# α-MoSi₂: two cell edges from a coating, six relaxations

**What is to be reproduced.** "Structure Formation and Tribological Properties of Mo-Si-B-Hf Electrospark Coatings Based on Mo2Ni3Si Laves Phase" (2022, doi:10.3390/ma15165613) reports X-ray diffraction on coatings sparked onto a nickel alloy. After a vacuum anneal at 900 °C, 19 wt.% of the coating is tetragonal α-MoSi₂, with a = 3.203 Å and c = 7.846 Å. The as-deposited coating holds the hexagonal β form instead, whose cell is not comparable. The 900 °C belongs to the anneal; the paper states no diffraction temperature, and I take it to be room temperature. It gives no uncertainty for the two edges either, so their last printed digit should not be leaned on.

**How pure the sample is.** The authors assume that rapid solidification may leave phases supersaturated, with HfB₂ mostly dissolved in MoSi₂, and they presume dissolved nickel there too. On annealing, hafnium and boron possibly move into the Laves phase. What stays in the α grains is open. Hafnium in place of molybdenum should stretch the cell, while nickel on that site or boron in place of silicon should shrink it. The usual bulk cell, recalled from handbooks, is a = 3.20 Å and c = 7.85 Å, so the net shift of these edges by solutes, coating strain and calibration is no more than about 0.2 %, though single shifts may be larger and cancel. The Laves phase in the same coating gives a similar picture: its a lies 0.2 % below the tabulated value cited in the paper, and its c agrees to better than 0.1 %. Electron microscopy of a 5 nm Laves particle, however, gave a = 0.4681 nm and c = 0.7523 nm against the tabulated 0.4745 and 0.7578 nm, roughly 1 % less, which the authors put down to an off-stoichiometric composition; cells in these coatings can therefore stray further.

**Plan.** A ground-state cell needs only a total energy and a stress, so density-functional theory is the fitting level. A coarse PBE run comes first as a quick look. Converged PBE is the reference and is expected to come out slightly long, RPBE longer still. AM05, built with solids in mind, should contract the cell. The D3(BJ) term adds pairwise attraction to PBE and must also contract it. r2SCAN, which also uses the kinetic-energy density, is expected to cost more per step. LDA and PBEsol relaxations were planned but did not finish in time, so two useful comparisons are absent.

**First relaxation.** All runs use VASP 6.6.1, and the starting structure is an old database cell, good to about 1 % at best. `ISIF = 3` frees the cell shape, the volume and the atoms together.

Input file:

```
=== INCAR ===
PREC = Accurate ; ENCUT = 600
EDIFF = 1E-6 ; ISMEAR = 1
SIGMA = 0.1 ; LREAL = F
LASPH = T ; NELM = 80
ALGO = Normal ; ISIF = 3
LWAVE = F ; LCHARG = F
GGA = PE ; IBRION = 2
NSW = 90 ; EDIFFG = -0.01
=== KPOINTS ===
Automatic mesh
0
Gamma
  16 16 16
=== POSCAR ===
Si2Mo
1.0
   -1.6000000000      1.6000000000      3.9305000000
    1.6000000000     -1.6000000000      3.9305000000
    1.6000000000      1.6000000000     -3.9305000000
Si Mo
2 1
Direct
    0.3330000000      0.3330000000      0.0000000000
    0.6670000000      0.6670000000      0.0000000000
    0.0000000000      0.0000000000      0.0000000000
=== PAW datasets ===
Si Mo_sv (PBE set)
```

Run as:

```
mpirun -np 1 vasp_std > vasp.out
```

Printed output ([...] marks what is left out):

```
--- OSZICAR ---
   1 F= -.23252534E+02 E0= -.23252408E+02  d E =-.232525E+02
   2 F= -.23254162E+02 E0= -.23254049E+02  d E =-.162842E-02
   3 F= -.23259166E+02 E0= -.23259020E+02  d E =-.663204E-02
   4 F= -.23261044E+02 E0= -.23260959E+02  d E =-.187817E-02
   5 F= -.23261088E+02 E0= -.23260990E+02  d E =-.192158E-02
   6 F= -.23261160E+02 E0= -.23261062E+02  d E =-.720364E-04
--- OUTCAR ---
 Subroutine INISYM returns: Found 16 space group operations
 Found    349 irreducible k-points:
[...]
  in kB        0.4437981      0.4437981     -0.7394711      0.0000000      0.0000000      0.0000000
  external PRESSURE =       0.0493750 kB  Pullay stress =       0.0000000 kB
[...]
 VOLUME and BASIS-vectors are now :
  energy-cutoff  :      600.00
  volume of cell :       40.76
      direct lattice vectors                 reciprocal lattice vectors
    -1.608639584  1.608639584  3.937763177     0.000000000  0.310821644  0.126975640
     1.608639584 -1.608639584  3.937763177     0.310821644  0.000000000  0.126975640
     1.608639584  1.608639584 -3.937763177     0.310821644  0.310821644  0.000000000
[...]
 POSITION                                       TOTAL-FORCE (eV/Angst)
      0.00000      0.00000      2.63935         0.000000      0.000000     -0.003750
      0.00000      0.00000      5.23618        -0.000000     -0.000000      0.003750
      1.60864      1.60864      3.93776        -0.000000     -0.000000      0.000000
[...]
  FREE ENERGIE OF THE ION-ELECTRON SYSTEM (eV)
  free  energy   TOTEN  =       -23.2611596173 eV
  energy  without entropy=      -23.2608663303  energy(sigma->0) =      -23.26106185
[...]
 reached required accuracy - stopping structural energy minimisation
[...]
```

Time: 6.4 min of wall time (6.4 min of CPU time) on 1 MPI rank of Intel Xeon 6975P-C (Granite Rapids), shared host; peak memory 0.41 GiB.

The external pressure at the end is only 0.05 kB, but the line `in kB` shows that this is an average of opposing stresses: +0.44 along a and −0.74 along c. The cell still wants to widen and shorten slightly. In addition, the plane-wave set was chosen for the starting cell and no longer quite fits the new one. Both are reasons to restart from the relaxed cell with tighter thresholds.

The input:

```
=== INCAR ===
PREC = Accurate ; ENCUT = 600
EDIFF = 1E-7 ; ISMEAR = 1
SIGMA = 0.1 ; LREAL = F
LASPH = T ; NELM = 80
ALGO = Normal ; ISIF = 3
LWAVE = F ; LCHARG = F
GGA = PE ; IBRION = 2
NSW = 90 ; EDIFFG = -0.005
=== KPOINTS ===
Automatic mesh
0
Gamma
  16 16 16
=== POSCAR ===
Si2Mo
1.0
   -1.6086395844      1.6086395844      3.9377631769
    1.6086395844     -1.6086395844      3.9377631769
    1.6086395844      1.6086395844     -3.9377631769
  Si              Mo
     2     1
Direct
     0.3351327482687013    0.3351327482687013    0.0000000000000000
     0.6648672517312986    0.6648672517312986    0.0000000000000000
     1.0000000000000000    1.0000000000000000    1.0000000000000000
=== PAW datasets ===
Si Mo_sv (PBE set)
[the cell comes from an earlier relaxation]
```

Command:

```
mpirun -np 1 vasp_std > vasp.out
```

Output ([...] marks what is left out):

```
--- OSZICAR ---
   1 F= -.23261392E+02 E0= -.23261294E+02  d E =-.232614E+02
   2 F= -.23261396E+02 E0= -.23261299E+02  d E =-.382505E-05
--- OUTCAR ---
 Subroutine INISYM returns: Found 16 space group operations
 Found    349 irreducible k-points:
[...]
  in kB       -0.2993528     -0.2993528      0.4019248      0.0000000      0.0000000      0.0000000
  external PRESSURE =      -0.0655936 kB  Pullay stress =       0.0000000 kB
[...]
 VOLUME and BASIS-vectors are now :
  energy-cutoff  :      600.00
  volume of cell :       40.76
      direct lattice vectors                 reciprocal lattice vectors
    -1.608975136  1.608975136  3.936436910     0.000000000  0.310756822  0.127018421
     1.608975136 -1.608975136  3.936436910     0.310756822  0.000000000  0.127018421
     1.608975136  1.608975136 -3.936436910     0.310756822  0.310756822  0.000000000
[...]
 POSITION                                       TOTAL-FORCE (eV/Angst)
      0.00000      0.00000      2.63828         0.000000      0.000000     -0.000713
      1.60898      1.60898      1.29816        -0.000000     -0.000000      0.000713
      1.60898      1.60898     -3.93644         0.000000      0.000000     -0.000000
[...]
  FREE ENERGIE OF THE ION-ELECTRON SYSTEM (eV)
  free  energy   TOTEN  =       -23.2613955739 eV
  energy  without entropy=      -23.2611063455  energy(sigma->0) =      -23.26129916
[...]
 reached required accuracy - stopping structural energy minimisation
[...]
```

Time: 2.7 min of wall time (2.7 min of CPU time) on 1 MPI rank of Intel Xeon 6975P-C (Granite Rapids), shared host; peak memory 0.41 GiB.

The restart does what the stresses asked for: a grows by about 0.001 Å and c shrinks by about 0.003 Å. The remaining stresses are a few tenths of a kilobar, too small to matter in so stiff a crystal. The edges are read from the direct lattice vectors of this body-centred cell by doubling the components: 2 × 1.60898 gives a = 3.218 Å, and 2 × 3.93644 gives c = 7.873 Å. The free energy and its zero-smearing value differ by only 0.1 meV, so the 0.1 eV smearing is harmless here.

The other levels went through the same two stages. The six chains took about two and a half hours of CPU time altogether, each on a single process. On one processor type, r2SCAN needed 74 minutes and AM05 23, but r2SCAN also went through 93 electronic iterations against 55 and ran while its shared host was more heavily loaded, so only part of the gap is the price of the functional.

**Comparison.** The results stand beside the measured edges here.

| quantity | level | computed | measured | computed − measured |
| --- | --- | --- | --- | --- |
| lattice constant a (Å) | PBE, coarse k mesh, 300 eV | 3.213 | 3.203 | +0.010 (+0.3 %) |
|  | PBE | 3.218 |  | +0.015 (+0.5 %) |
|  | PBE+D3(BJ) | 3.179 |  | −0.024 (−0.7 %) |
|  | r2SCAN | 3.204 |  | +0.001 (0.0 %) |
|  | RPBE | 3.230 |  | +0.027 (+0.8 %) |
|  | AM05 | 3.182 |  | −0.021 (−0.7 %) |
| lattice constant c (Å) | PBE, coarse k mesh, 300 eV | 7.861 | 7.846 | +0.015 (+0.2 %) |
|  | PBE | 7.873 |  | +0.027 (+0.3 %) |
|  | PBE+D3(BJ) | 7.798 |  | −0.048 (−0.6 %) |
|  | r2SCAN | 7.821 |  | −0.025 (−0.3 %) |
|  | RPBE | 7.901 |  | +0.055 (+0.7 %) |
|  | AM05 | 7.812 |  | −0.034 (−0.4 %) |

Every level lands within 1 %. The runs describe static nuclei without spin–orbit coupling. The latter should hardly touch the cell of a 4d silicide. Zero-point and thermal motion lengthen a lattice by roughly 0.1 to 0.5 % at room temperature (a recalled range, not computed here), probably in the lower half of that range for a crystal this stiff, so a faultless static calculation should fall slightly short of the measurement.

That allowance makes the excess of PBE and RPBE larger, not smaller. Their cells are too big, and since the recalled bulk cell agrees with the coating's, the functionals are the likeliest cause. For AM05 and PBE+D3(BJ) the allowance works the other way: it removes part of the shortfall, and at the upper end of the range most of it, or all of it for AM05's c. The D3 term shortens PBE's a by 0.039 Å and c by 0.075 Å. Theory gives a reason to suspect that this is too much, because conduction electrons screen the attraction that the pairwise term adds.

r2SCAN matches a to 0.001 Å, but its c is 0.3 % short. The ratio c/a tests this without much help from thermal expansion, which largely cancels in it. The measured ratio is 2.450. Both PBE runs give 2.447, RPBE 2.446, PBE+D3(BJ) 2.453, AM05 2.455 and r2SCAN 2.441. The r2SCAN cell is therefore slightly too squat, and its perfect a is partly luck. Whether the functional itself or its use with PBE-made datasets is to blame, these runs cannot tell. With a small thermal allowance r2SCAN is the nearest overall; with one at the upper end, AM05 and PBE+D3(BJ) come at least as close. The lower half of the range, judged likelier above, favours r2SCAN, but with no stated error on the measured edges this is a leaning and not a settled order.

The coarse PBE run looks better than the converged one on both edges, which is an accident. It differs in three ways at once: an 8×8×8 mesh instead of 16×16×16, a 300 eV cutoff instead of 600 eV, and the Mo dataset instead of Mo_sv. Repeating the converged run with the plain Mo dataset would separate the dataset's share.

**The setting that mattered most.** Mesh, cutoff and molybdenum dataset together moved a by 0.005 Å and c by 0.012 Å. With all three held fixed, the choice of functional, including the dispersion term, spread a over 0.051 Å and c over 0.103 Å. In the inputs above that choice is the short entry `GGA = PE`.
